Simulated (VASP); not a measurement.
# Settings for Sc: energy along a vibration (SMASS = -2)

Sc, Fm-3m (no. 225), atoms displaced along the mode, 2 atoms in the cell. PBEsol, energy along a line of displacements; PAW potentials Sc_sv (PBE set). VASP 6.6.1.

Wanted: harmonic frequency within 1 %.

Space group without the displacement: Fm-3m (no. 225); Mode: transverse mode at X.

POSCAR of the starting run:
```
Sc
1.0
    2.2600000000      2.2600000000      0.0000000000
   -2.2600000000      2.2600000000      0.0000000000
    0.0000000000      0.0000000000      4.5200000000
Sc
2
Direct
   -0.0088495575      0.0088495575      0.0000000000
    0.5088495575      0.4911504425      0.5000000000

    0.0100000000   0.0000000000   0.0000000000
   -0.0100000000   0.0000000000   0.0000000000
```

The series start from k mesh: 6 × 6 × 4; Cutoff (eV): 300; Step along the mode (Å): 0.02; Electronic threshold (eV): 1e-7. Each series keeps the choices made before it, and each single choice may use up half of a tolerance.

## k mesh

| k mesh | Harmonic frequency (THz) | Time (s) |
|---|---|---|
| 3 × 3 × 2 | 5.355 | 19 |
| 4 × 4 × 3 | 6.449 | 30 |
| 5 × 5 × 4 | 5.756 | 54 |
| 6 × 6 × 4 | 6.264 | 62 |
| 8 × 8 × 5 | 6.326 | 133 |
| 9 × 9 × 7 | 6.377 | 209 |
| 12 × 12 × 9 (reference) | 6.287 | 407 |

Chosen: 12 × 12 × 9; the next looser run is off by more than half of the tolerance, so convergence isn't shown beyond this value.

## Cutoff (eV)

| Cutoff (eV) | Harmonic frequency (THz) | Time (s) |
|---|---|---|
| 160 | 6.422 | 172 |
| 200 | 6.3 | 176 |
| 230 | 6.229 | 179 |
| 260 | 6.27 | 296 |
| 300 | 6.287 | 407 |
| 340 (reference) | 6.26 | 426 |

Chosen: 230, the loosest value from which every tighter one stays within half of the tolerance.

## Electronic threshold (eV)

| Electronic threshold (eV) | Harmonic frequency (THz) | Time (s) |
|---|---|---|
| 0.001 | 6.231 | 107 |
| 0.0001 | 6.23 | 113 |
| 1e-5 | 6.23 | 124 |
| 1e-6 | 6.23 | 166 |
| 1e-7 | 6.23 | 180 |
| 1e-8 (reference) | 6.23 | 246 |

Chosen: 0.001.

Also changed on the way: Step along the mode (Å): 0.04.

## All choices together

| Input | Harmonic frequency (THz) | Time (s) |
|---|---|---|
| defaults on a coarse mesh (naive) | 5.532 | 2.8 |
| chosen settings | 6.231 | 107 |
| reference settings throughout | 6.263 | 478 |

The chosen settings stay within the tolerance of the reference run, but the reference itself isn't shown to be converged in: k mesh.

## The input

INCAR:
```
GGA = PS ; PREC = Accurate
ENCUT = 230 ; EDIFF = 0.001
ALGO = Normal ; LREAL = False
LASPH = True ; ISMEAR = 1
SIGMA = 0.15 ; ISYM = 0
LWAVE = False ; LCHARG = False
IBRION = 0 ; SMASS = -2
POTIM = 1 ; NSW = 9
NELMIN = 4 ; IWAVPR = 11
KPAR = 2
```

KPOINTS:
```
Automatic mesh
0
Gamma
  12 12 9
  0 0 0
```

POSCAR:
```
Sc
1.0
    2.2600000000      2.2600000000      0.0000000000
   -2.2600000000      2.2600000000      0.0000000000
    0.0000000000      0.0000000000      4.5200000000
Sc
2
Direct
   -0.0176991150      0.0176991150      0.0000000000
    0.5176991150      0.4823008850      0.5000000000

    0.0200000000   0.0000000000   0.0000000000
   -0.0200000000   0.0000000000   0.0000000000
```

Commands:
```
cat potpaw_PBE.64/Sc_sv/POTCAR > POTCAR
mpirun -np 2 vasp_std > vasp.out
```

Limits: NELMIN = 4 forces that many electronic steps, so a loose EDIFF looks better here than it is.

The chosen input took VASP 6.6.1 107 s on 2 cores (Intel Xeon Platinum 8259CL @ 2.50GHz (Skylake/Cascade Lake)), a shared host.
